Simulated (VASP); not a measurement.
# EuIn3 (Pm-3m) in VASP: a series of runs

EuIn3 is run at these levels: LDA; tasks: single point.

Everything below comes from runs of VASP 6.6.1. Logs are shortened: lines on timing, memory, paths and dates and some standing lists are left out, and cuts for length are marked.

## 1. The cell of the first run

It takes space group Pm-3m (No. 221, cubic). Conventional cell: a = 4.719 Å, b = 4.719 Å, c = 4.719 Å, α = 90.00°, β = 90.00°, γ = 90.00°. Within 4.4 Å of Eu (site symmetry m-3m) lie 12 In at 3.34 Å. Within 4.4 Å of In (site symmetry 4/mmm) lie 4 Eu at 3.34 Å and 8 In at 3.34 Å.

## 2. Single point, LDA, collinear spin, ferromagnetic start

INCAR

```
  ALGO = Normal
  EDIFF = 1E-6
  ENCUT = 520
  GGA = CA
  ISIF = 2
  ISMEAR = -1
  ISPIN = 2
  LASPH = T
  LCHARG = T
  LELF = T
  LMAXMIX = 6
  LORBIT = 11
  LREAL = F
  LVHAR = T
  LWAVE = F
  MAGMOM = 7 0 0 0
  NBANDS = 40
  NELM = 150
  PREC = Accurate
  SIGMA = 0.15
```

KPOINTS

```
k-points
0
Gamma
  6 6 6
```

POSCAR

```
EuIn3
1.0
    4.7185490000      0.0000000000      0.0000000000
    0.0000000000      4.7185490000      0.0000000000
    0.0000000000      0.0000000000      4.7185490000
Eu In
1 3
Direct
    0.0000000000      0.0000000000      0.0000000000
    0.0000000000      0.5000000000      0.5000000000
    0.5000000000      0.5000000000      0.0000000000
    0.5000000000      0.0000000000      0.5000000000
```

Potentials or basis: VASP PAW PBE potentials, release 64 (Eu, In_d).

Started as:

```bash
$ cat potpaw_PBE.64/Eu/POTCAR potpaw_PBE.64/In_d/POTCAR > POTCAR
$ mpirun -np 1 vasp_std > vasp.out
```

OUTCAR:

```text
EDIFF = 1E-6
   ENCUT = 520
   GGA = CA
   ISIF = 2
   ISMEAR = -1
   ISPIN = 2
   LASPH = T
   LORBIT = 11
   LREAL = F
   NELM = 150
   PREC = Accurate

 ion  position               nearest neighbor table
   1  0.000  0.000  0.000-   2 3.34   3 3.34   4 3.34   2 3.34   4 3.34   2 3.34   3 3.34   2 3.34
                             3 3.34   4 3.34   4 3.34   3 3.34
   2  0.000  0.500  0.500-   1 3.34   3 3.34   4 3.34   1 3.34   3 3.34   1 3.34   4 3.34   1 3.34
                             3 3.34   4 3.34   3 3.34   4 3.34
   3  0.500  0.500  0.000-   1 3.34   2 3.34   4 3.34   2 3.34   4 3.34   1 3.34   4 3.34   4 3.34
                             1 3.34   2 3.34   2 3.34   1 3.34
   4  0.500  0.000  0.500-   1 3.34   2 3.34   3 3.34   1 3.34   3 3.34   2 3.34   3 3.34   3 3.34
                             1 3.34   2 3.34   1 3.34   2 3.34

  LATTYP: Found a simple cubic cell.
 ALAT       =     4.7185490000

  Lattice vectors:

 A1 = (   4.7185490000,   0.0000000000,   0.0000000000)
 A2 = (   0.0000000000,   4.7185490000,   0.0000000000)
 A3 = (   0.0000000000,   0.0000000000,   4.7185490000)

Analysis of symmetry for initial positions (statically):
=====================================================================
 Subroutine PRICEL returns:
 Original cell was already a primitive cell.

 Routine SETGRP: Setting up the symmetry group for a
 simple cubic supercell.

 Subroutine GETGRP returns: Found 48 space group operations
 (whereof 48 operations were pure point group operations)
 out of a pool of 48 trial point group operations.

The static configuration has the point symmetry O_h .

Analysis of symmetry for dynamics (positions and initial velocities):
=====================================================================
 Subroutine PRICEL returns:
 Original cell was already a primitive cell.

 Routine SETGRP: Setting up the symmetry group for a
 simple cubic supercell.

 Subroutine GETGRP returns: Found 48 space group operations
 (whereof 48 operations were pure point group operations)
 out of a pool of 48 trial point group operations.

The dynamic configuration has the point symmetry O_h .

Analysis of structural, dynamic, and magnetic symmetry:
=====================================================================
 Subroutine PRICEL returns:
 Original cell was already a primitive cell.

 Routine SETGRP: Setting up the symmetry group for a
 simple cubic supercell.

 Subroutine GETGRP returns: Found 48 space group operations
 (whereof 48 operations were pure point group operations)
 out of a pool of 48 trial point group operations.

The overall configuration has the point symmetry O_h .

 Subroutine INISYM returns: Found 48 space group operations
 (whereof 48 operations are pure point group operations),
 and found     1 'primitive' translations

----------------------------------------------------------------------------------------

                                     Primitive cell

  volume of cell :     105.0571

  direct lattice vectors                    reciprocal lattice vectors
     4.718549000  0.000000000  0.000000000     0.211929557  0.000000000  0.000000000
     0.000000000  4.718549000  0.000000000     0.000000000  0.211929557  0.000000000
     0.000000000  0.000000000  4.718549000     0.000000000  0.000000000  0.211929557

  length of vectors
     4.718549000  4.718549000  4.718549000     0.211929557  0.211929557  0.211929557

  position of ions in fractional coordinates (direct lattice)
     0.000000000  0.000000000  0.000000000
     0.000000000  0.500000000  0.500000000
     0.500000000  0.500000000  0.000000000
     0.500000000  0.000000000  0.500000000

  ion indices of the primitive-cell ions
   primitive index   ion index
                 1           1
                 2           2
                 3           3
                 4           4

----------------------------------------------------------------------------------------

 KPOINTS: k-points

Automatic generation of k-mesh.
 Grid dimensions read from file:
 generate k-points for:    6    6    6

 Generating k-lattice:

  Cartesian coordinates                     Fractional coordinates (reciprocal lattice)
     0.035321593  0.000000000  0.000000000     0.166666667  0.000000000  0.000000000
     0.000000000  0.035321593  0.000000000     0.000000000  0.166666667  0.000000000
     0.000000000  0.000000000  0.035321593     0.000000000  0.000000000  0.166666667

  Length of vectors
     0.035321593  0.035321593  0.035321593

  Shift w.r.t. Gamma in fractional coordinates (k-lattice)
     0.000000000  0.000000000  0.000000000

 Subroutine IBZKPT returns following result:
 ===========================================

 Found     20 irreducible k-points:

 Following reciprocal coordinates:
            Coordinates               Weight
  0.000000  0.000000  0.000000      1.000000
  0.166667  0.000000  0.000000      6.000000
  0.333333  0.000000  0.000000      6.000000
  0.500000  0.000000  0.000000      3.000000
  0.166667  0.166667  0.000000     12.000000
  0.333333  0.166667  0.000000     24.000000
[... 12 lines left out ...]
  0.500000  0.500000  0.333333      6.000000
  0.500000  0.500000  0.500000      1.000000
   k-points           NKPTS =     20   k-points in BZ     NKDIM =     20   number of bands    NBANDS=     40
   number of dos      NEDOS =    301   number of ions     NIONS =      4
   total plane-waves  NPLWV =  46656
   dimension x,y,z NGX =    36 NGY =   36 NGZ =   36
   dimension x,y,z NGXF=    72 NGYF=   72 NGZF=   72
   ions per type =               1   3
   NGX,Y,Z   is equivalent  to a cutoff of  12.68, 12.68, 12.68 a.u.
   NGXF,Y,Z  is equivalent  to a cutoff of  25.37, 25.37, 25.37 a.u.
 SYSTEM =  unknown system
   PREC   = accura    normal or accurate (medium, high low for compatibility)
   ISTART =      0    job   : 0-new  1-cont  2-samecut
   ICHARG =      2    charge: 1-file 2-atom 10-const
   ISPIN  =      2    spin polarized calculation?
   LNONCOLLINEAR =      F non collinear calculations
   LSORBIT =      F    spin-orbit coupling
   LASPH  =      T    aspherical Exc in radial PAW
   ENCUT  =  520.0 eV  38.22 Ry    6.18 a.u.   8.77  8.77  8.77*2*pi/ulx,y,z
   NELM   =    150;   NELMIN=  2; NELMDL= -5     # of ELM steps
   EDIFF  = 0.1E-05   stopping-criterion for ELM
   LREAL  =      F    real-space projection
   EDIFFG = 0.1E-04   stopping-criterion for IOM
   NSW    =      0    number of steps for IOM
   IBRION =     -1    ionic relax: 0-MD 1-quasi-New 2-CG
   NFREE  =      0    steps in history (QN), initial steepest desc. (CG)
   ISIF   =      2    stress and relaxation
   ISYM   =      2    0-nonsym 1-usesym 2-fastsym
   POTIM  = 0.5000    time-step for ionic-motion
   TEBEG  =    0.0;   TEEND  =   0.0 temperature during run
   PSTRESS=    0.0 pullay stress
   NELECT =      56.0000    total number of electrons
   NUPDOWN=      -1.0000    fix difference up-down
   EMIN   =  10.00;   EMAX   =-10.00  energy-range for DOS
   EFERMI =   0.00;   METHOD = LEGACY
   ISMEAR =    -1;   SIGMA  =   0.15  broadening in eV -4-tet -1-fermi 0-gaus
   EFERMI_NEDOS =   21; number of points for ismear=-14 and -15
   IALGO  =     38    algorithm
   IMIX   =      4    mixing-type and parameters
     AMIX     =   0.40;   BMIX     =  1.00
     AMIX_MAG =   1.60;   BMIX_MAG =  1.00
  volume/ion in A,a.u.               =      26.26       177.24
  Fermi-wavevector in a.u.,A,eV,Ry     =   1.327381  2.508387 23.972665  1.761941
  Thomas-Fermi vector in A             =   2.456698
   LORBIT       =     11    0 simple, 1 ext, 2 COOP (PROOUT), +10 PAW based schemes
   GGA     = CA    functional components
   LHFCALC =     F    Hartree Fock is set to
   AEXX    =    0.0000 exact exchange contribution
   IVDW    =     0    specifies the selected vdW correction
   LEPSILON=     F    determine dielectric tensor
   LRPA    =     F    only Hartree local field effects (RPA)
 spin polarized calculation
  energy-cutoff  :      520.00
  volume of cell :      105.06
 maximum number of plane-waves:      2872
 NGX is ok and might be reduce to    36
   NGX = 17   NGY = 17   NGZ = 17

 number of electron      56.0000024 magnetization       6.8123826

 Free energy of the ion-electron system (eV)
  ---------------------------------------------------
  ext. energy  EPLUGINS =         0.00000000
  ---------------------------------------------------
  free energy    TOTEN  =       -23.21344805 eV

  energy without entropy =      -22.95032171  energy(sigma->0) =      -23.08188488

 E-fermi :   6.1251     XC(G=0): -10.7116

 val. band max:        6.0699780330   @ k =   0.1667   0.0000   0.0000
 cond. band min:       6.1296681623   @ k =   0.5000   0.5000   0.0000
 fundamental gap:      0.0596901293
 Fermi energy:         6.1250734309

 spin component 1

 k-point     1 :       0.0000    0.0000    0.0000
  band No.  band energies     occupation
      1     -34.9384      1.00000
      2     -13.8117      1.00000
      3     -13.8117      1.00000
      4     -13.8117      1.00000
      5      -8.2832      1.00000
      6      -8.2832      1.00000
[... 32 lines left out ...]
     39      10.2244      0.00000
     40      10.2244      0.00000

 k-point     2 :       0.1667    0.0000    0.0000
  band No.  band energies     occupation
      1     -34.9381      1.00000
      2     -13.8275      1.00000
      3     -13.8133      1.00000
      4     -13.8133      1.00000
      5      -8.2764      1.00000
      6      -8.2519      1.00000
[... 763 lines left out ...]
     39      11.0557      0.00000
     40      13.0921      0.00000

 k-point    20 :       0.5000    0.5000    0.5000
  band No.  band energies     occupation
      1     -34.9360      1.00000
      2     -13.8470      1.00000
      3     -13.8470      1.00000
      4     -13.8470      1.00000
      5      -8.1898      1.00000
      6      -8.1743      1.00000
[... 32 lines left out ...]
     39      11.1444      0.00000
     40      14.4585      0.00000
 Fermi energy:         6.1250734309

 spin component 2

 k-point     1 :       0.0000    0.0000    0.0000
  band No.  band energies     occupation
      1     -32.2032      1.00000
      2     -11.7928      1.00000
      3     -11.7928      1.00000
      4     -11.7928      1.00000
      5      -8.2845      1.00000
      6      -8.2845      1.00000
[... 32 lines left out ...]
     39      11.1124      0.00000
     40      11.1124      0.00000

 k-point     2 :       0.1667    0.0000    0.0000
  band No.  band energies     occupation
      1     -32.2028      1.00000
      2     -11.8181      1.00000
      3     -11.7971      1.00000
      4     -11.7971      1.00000
      5      -8.2780      1.00000
      6      -8.2521      1.00000
[... 763 lines left out ...]
     39      11.8662      0.00000
     40      13.1090      0.00000

 k-point    20 :       0.5000    0.5000    0.5000
  band No.  band energies     occupation
      1     -32.1997      1.00000
      2     -11.8430      1.00000
      3     -11.8430      1.00000
      4     -11.8430      1.00000
      5      -8.1815      1.00000
      6      -8.1776      1.00000
[... 32 lines left out ...]
     39      11.9850      0.00000
     40      14.5924      0.00000

------------------------ aborting loop because EDIFF is reached ----------------------------------------

  FORCE on cell =-STRESS in cart. coord.  units (eV):
  Direction    XX          YY          ZZ          XY          YZ          ZX
  --------------------------------------------------------------------------------------
  -------------------------------------------------------------------------------------
  Total       -2.6836711     -2.6836711     -2.6836711     -0.0000000      0.0000000     -0.0000000
  in kB      -40.9274289    -40.9274289    -40.9274289     -0.0000000      0.0000000     -0.0000000
  external PRESSURE =     -40.9274289 kB  Pullay stress =       0.0000000 kB

 VOLUME and BASIS-vectors are now :
 -----------------------------------------------------------------------------
  energy-cutoff  :      520.00
  volume of cell :      105.06
      direct lattice vectors                 reciprocal lattice vectors
     4.718549000  0.000000000  0.000000000     0.211929557  0.000000000  0.000000000
     0.000000000  4.718549000  0.000000000     0.000000000  0.211929557  0.000000000
     0.000000000  0.000000000  4.718549000     0.000000000  0.000000000  0.211929557

 POSITION                                       TOTAL-FORCE (eV/Angst)
 -----------------------------------------------------------------------------------
      0.00000      0.00000      0.00000         0.000000      0.000000      0.000000
      0.00000      2.35927      2.35927         0.000000      0.000000      0.000000
      2.35927      2.35927      0.00000         0.000000      0.000000      0.000000
      2.35927      0.00000      2.35927         0.000000      0.000000      0.000000
 -----------------------------------------------------------------------------------
    total drift:                                0.000000      0.000000      0.000000

  FREE ENERGIE OF THE ION-ELECTRON SYSTEM (eV)
  ---------------------------------------------------
  free  energy   TOTEN  =       -23.2134480456 eV

  energy  without entropy=      -22.9503217089  energy(sigma->0) =      -23.08188488

 total charge

# of ion       s       p       d       f       tot
--------------------------------------------------
    1        2.031   5.670   0.468   6.508  14.677
    2        0.952   0.616   9.844   0.000  11.412
    3        0.952   0.616   9.844   0.000  11.412
    4        0.952   0.616   9.844   0.000  11.412
--------------------------------------------------
tot          4.887   7.517  30.000   6.508  48.912

 magnetization (x)

# of ion       s       p       d       f       tot
--------------------------------------------------
    1       -0.007  -0.084   0.094   6.481   6.484
    2       -0.012   0.007   0.002   0.000  -0.004
    3       -0.012   0.007   0.002   0.000  -0.004
    4       -0.012   0.007   0.002   0.000  -0.004
--------------------------------------------------
tot         -0.045  -0.062   0.099   6.481   6.473
```

It took 6.8 min on 1 thread of Oxide Virtual Turin-like, shared host; peak memory 0.25 GiB.

Results:

```
Free energy                                           : -23.2134 eV
Pressure                                              : -4.1 GPa
Net moment                                            : 6.81 μB per cell
Site moments                                          : Eu +6.48; In -0.00 μB
Valence electrons inside the program's atomic spheres : Eu 14.68; In 11.41
```

Levels at points of the mesh, in eV from the Fermi level:
Spin up:
| k point | band 28 | band 29 | band 30 | band 31 | band 32 | band 33 | band 34 | band 35 | band 36 | band 37 |
| --- | --- | --- | --- | --- | --- | --- | --- | --- | --- | --- |
| (0.00, 0.00, 0.00) | -0.63 | -0.56 | -0.32 | -0.32 | -0.32 | 2.68 | 2.68 | 2.68 | 3.13 | 3.84 |
| (0.50, 0.00, 0.00) | -0.58 | -0.56 | -0.53 | -0.53 | -0.24 | 1.94 | 1.94 | 2.00 | 2.76 | 2.79 |
| (0.50, 0.50, 0.00) | -0.55 | -0.53 | -0.53 | 0.00 | 0.00 | 1.39 | 2.12 | 2.96 | 2.96 | 3.00 |
| (0.50, 0.50, 0.50) | -0.56 | -0.56 | -0.54 | -0.54 | -0.54 | -0.49 | 2.44 | 3.75 | 3.75 | 5.02 |
Spin down:
| k point | band 21 | band 22 | band 23 | band 24 | band 25 | band 26 | band 27 | band 28 | band 29 | band 30 |
| --- | --- | --- | --- | --- | --- | --- | --- | --- | --- | --- |
| (0.00, 0.00, 0.00) | -2.65 | -2.65 | -1.01 | -1.01 | -1.01 | 2.92 | 2.92 | 2.92 | 3.37 | 3.37 |
| (0.50, 0.00, 0.00) | -6.30 | -1.66 | -0.89 | -0.89 | -0.30 | 1.76 | 1.76 | 2.36 | 2.63 | 3.48 |
| (0.50, 0.50, 0.00) | -4.93 | -4.93 | -2.96 | 0.32 | 0.32 | 1.45 | 1.88 | 2.53 | 2.53 | 3.67 |
| (0.50, 0.50, 0.50) | -4.68 | -4.68 | -3.21 | -1.48 | -1.48 | -1.48 | 2.92 | 3.64 | 3.64 | 3.64 |

Caveat: the PAW data sets were made with another functional, which shifts forces and pressure a little; spin-orbit coupling is left out, which moves the levels of the heavy elements; without U or exact exchange the f levels are misplaced, which can shift volumes.

## 3. Single point, LDA, collinear spin, ferromagnetic start

INCAR

```
SYSTEM = EuIn3
PREC = Accurate ; ENCUT = 520
EDIFF = 1E-6 ; ISMEAR = -1
SIGMA = 0.15 ; LREAL = .False.
LASPH = .True. ; NELM = 150
ALGO = Normal ; ISIF = 2
LWAVE = .False. ; LCHARG = .False.
ISPIN = 2 ; MAGMOM = 7 0 0 0
LORBIT = 11 ; LMAXMIX = 6
GGA = CA ; NBANDS = 40
```

KPOINTS

```
regular mesh
0
Gamma
  6 6 6
  0 0 0
```

POSCAR is that of step 2.

Potentials or basis: VASP PAW PBE potentials, release 64 (Eu, In_d).

Started as:

```bash
$ cat potpaw_PBE.64/Eu/POTCAR potpaw_PBE.64/In_d/POTCAR > POTCAR
$ mpirun -np 1 vasp_std > vasp.out
```

It took 4.7 min on 1 thread of Oxide Virtual Turin-like, shared host; peak memory 0.25 GiB.

Results (log left out):

```
Free energy                                           : -23.2134 eV
Pressure                                              : -4.1 GPa
Net moment                                            : 6.81 μB per cell
Site moments                                          : Eu +6.48; In -0.00 μB
Valence electrons inside the program's atomic spheres : Eu 14.68; In 11.41
```

Levels at points of the mesh, in eV from the Fermi level:
Spin up:
| k point | band 30 | band 31 | band 32 | band 33 | band 34 | band 35 |
| --- | --- | --- | --- | --- | --- | --- |
| (0.00, 0.00, 0.00) | -0.32 | -0.32 | -0.32 | 2.68 | 2.68 | 2.68 |
| (0.50, 0.00, 0.00) | -0.53 | -0.53 | -0.24 | 1.94 | 1.94 | 2.00 |
| (0.50, 0.50, 0.00) | -0.53 | 0.00 | 0.00 | 1.39 | 2.12 | 2.96 |
| (0.50, 0.50, 0.50) | -0.54 | -0.54 | -0.54 | -0.49 | 2.44 | 3.75 |
Spin down:
| k point | band 23 | band 24 | band 25 | band 26 | band 27 | band 28 |
| --- | --- | --- | --- | --- | --- | --- |
| (0.00, 0.00, 0.00) | -1.01 | -1.01 | -1.01 | 2.92 | 2.92 | 2.92 |
| (0.50, 0.00, 0.00) | -0.89 | -0.89 | -0.30 | 1.76 | 1.76 | 2.36 |
| (0.50, 0.50, 0.00) | -2.96 | 0.32 | 0.32 | 1.45 | 1.88 | 2.53 |
| (0.50, 0.50, 0.50) | -3.21 | -1.48 | -1.48 | -1.48 | 2.92 | 3.64 |

Caveat: the PAW data sets were made with another functional, which shifts forces and pressure a little; spin-orbit coupling is left out, which moves the levels of the heavy elements; without U or exact exchange the f levels are misplaced, which can shift volumes.
